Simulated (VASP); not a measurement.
Nb2Pd: single point with PBEsol

The system is Nb2Pd.

```
Pd Nb
1.0
     0.00000    2.10159    6.40446
     1.78103    0.00000    6.40446
     1.78103    2.10159    0.00000
Pd Nb
1 2
Direct
  0.00000 0.00000 0.00000
  0.66233 0.66233 0.33767
  0.33767 0.33767 0.66233
```

| Property | Result |
| --- | --- |
| Program | VASP 6.6.1 |
| Task | single point |
| Functional | PBEsol |
| Potentials or basis | VASP PAW PBE potentials, release 64 (Pd, Nb_sv) |
| Cutoff | 520 eV |
| k mesh | 10 × 10 × 10 |
| Occupations | fermi-dirac, width 0.05 eV |
| Spin | no spin polarisation |
| Dipole correction | no |
| Further INCAR settings | ALGO = Fast; EDIFF = 1e-06; NBANDS = 25 |

The pressure is 5.2 GPa, the largest force is 0.048 eV/Å and the band gap on the k mesh is zero (bands 18 and 19 overlap by 1.95 eV).

Forces in eV/Å, atoms in the order of the input:
```
Pd   0.000  0.000  0.000
Nb   0.000  0.000 -0.048
Nb   0.000  0.000  0.048
```

Stress tensor (GPa, compression positive):
```
5.01 0.00 0.00
0.00 4.66 0.00
0.00 0.00 5.80
```

Levels at points of the mesh, in eV from the Fermi level:
```tsv
k point	band 16	band 17	band 18	band 19	band 20	band 21
(0.00, 0.00, 0.00)	-1.70	-1.21	-1.07	0.53	0.98	2.19
(0.50, 0.00, 0.00)	-1.56	-0.90	-0.76	1.54	1.60	2.16
(0.50, 0.50, 0.00)	-1.93	-1.55	-1.32	0.35	1.28	2.45
(0.50, 0.00, 0.50)	-0.48	-0.23	0.95	2.79	2.83	3.02
(0.00, 0.50, 0.50)	-1.13	-0.82	-0.48	2.57	3.57	3.89
```

It took 16 min on 1 thread of Intel(R) Xeon(R) Platinum 8488C (Sapphire Rapids) (shared host), peak memory 0.38 GiB.

Caveat: the cell stands under pressure; the PAW data sets were made with another functional, which shifts forces and pressure a little.
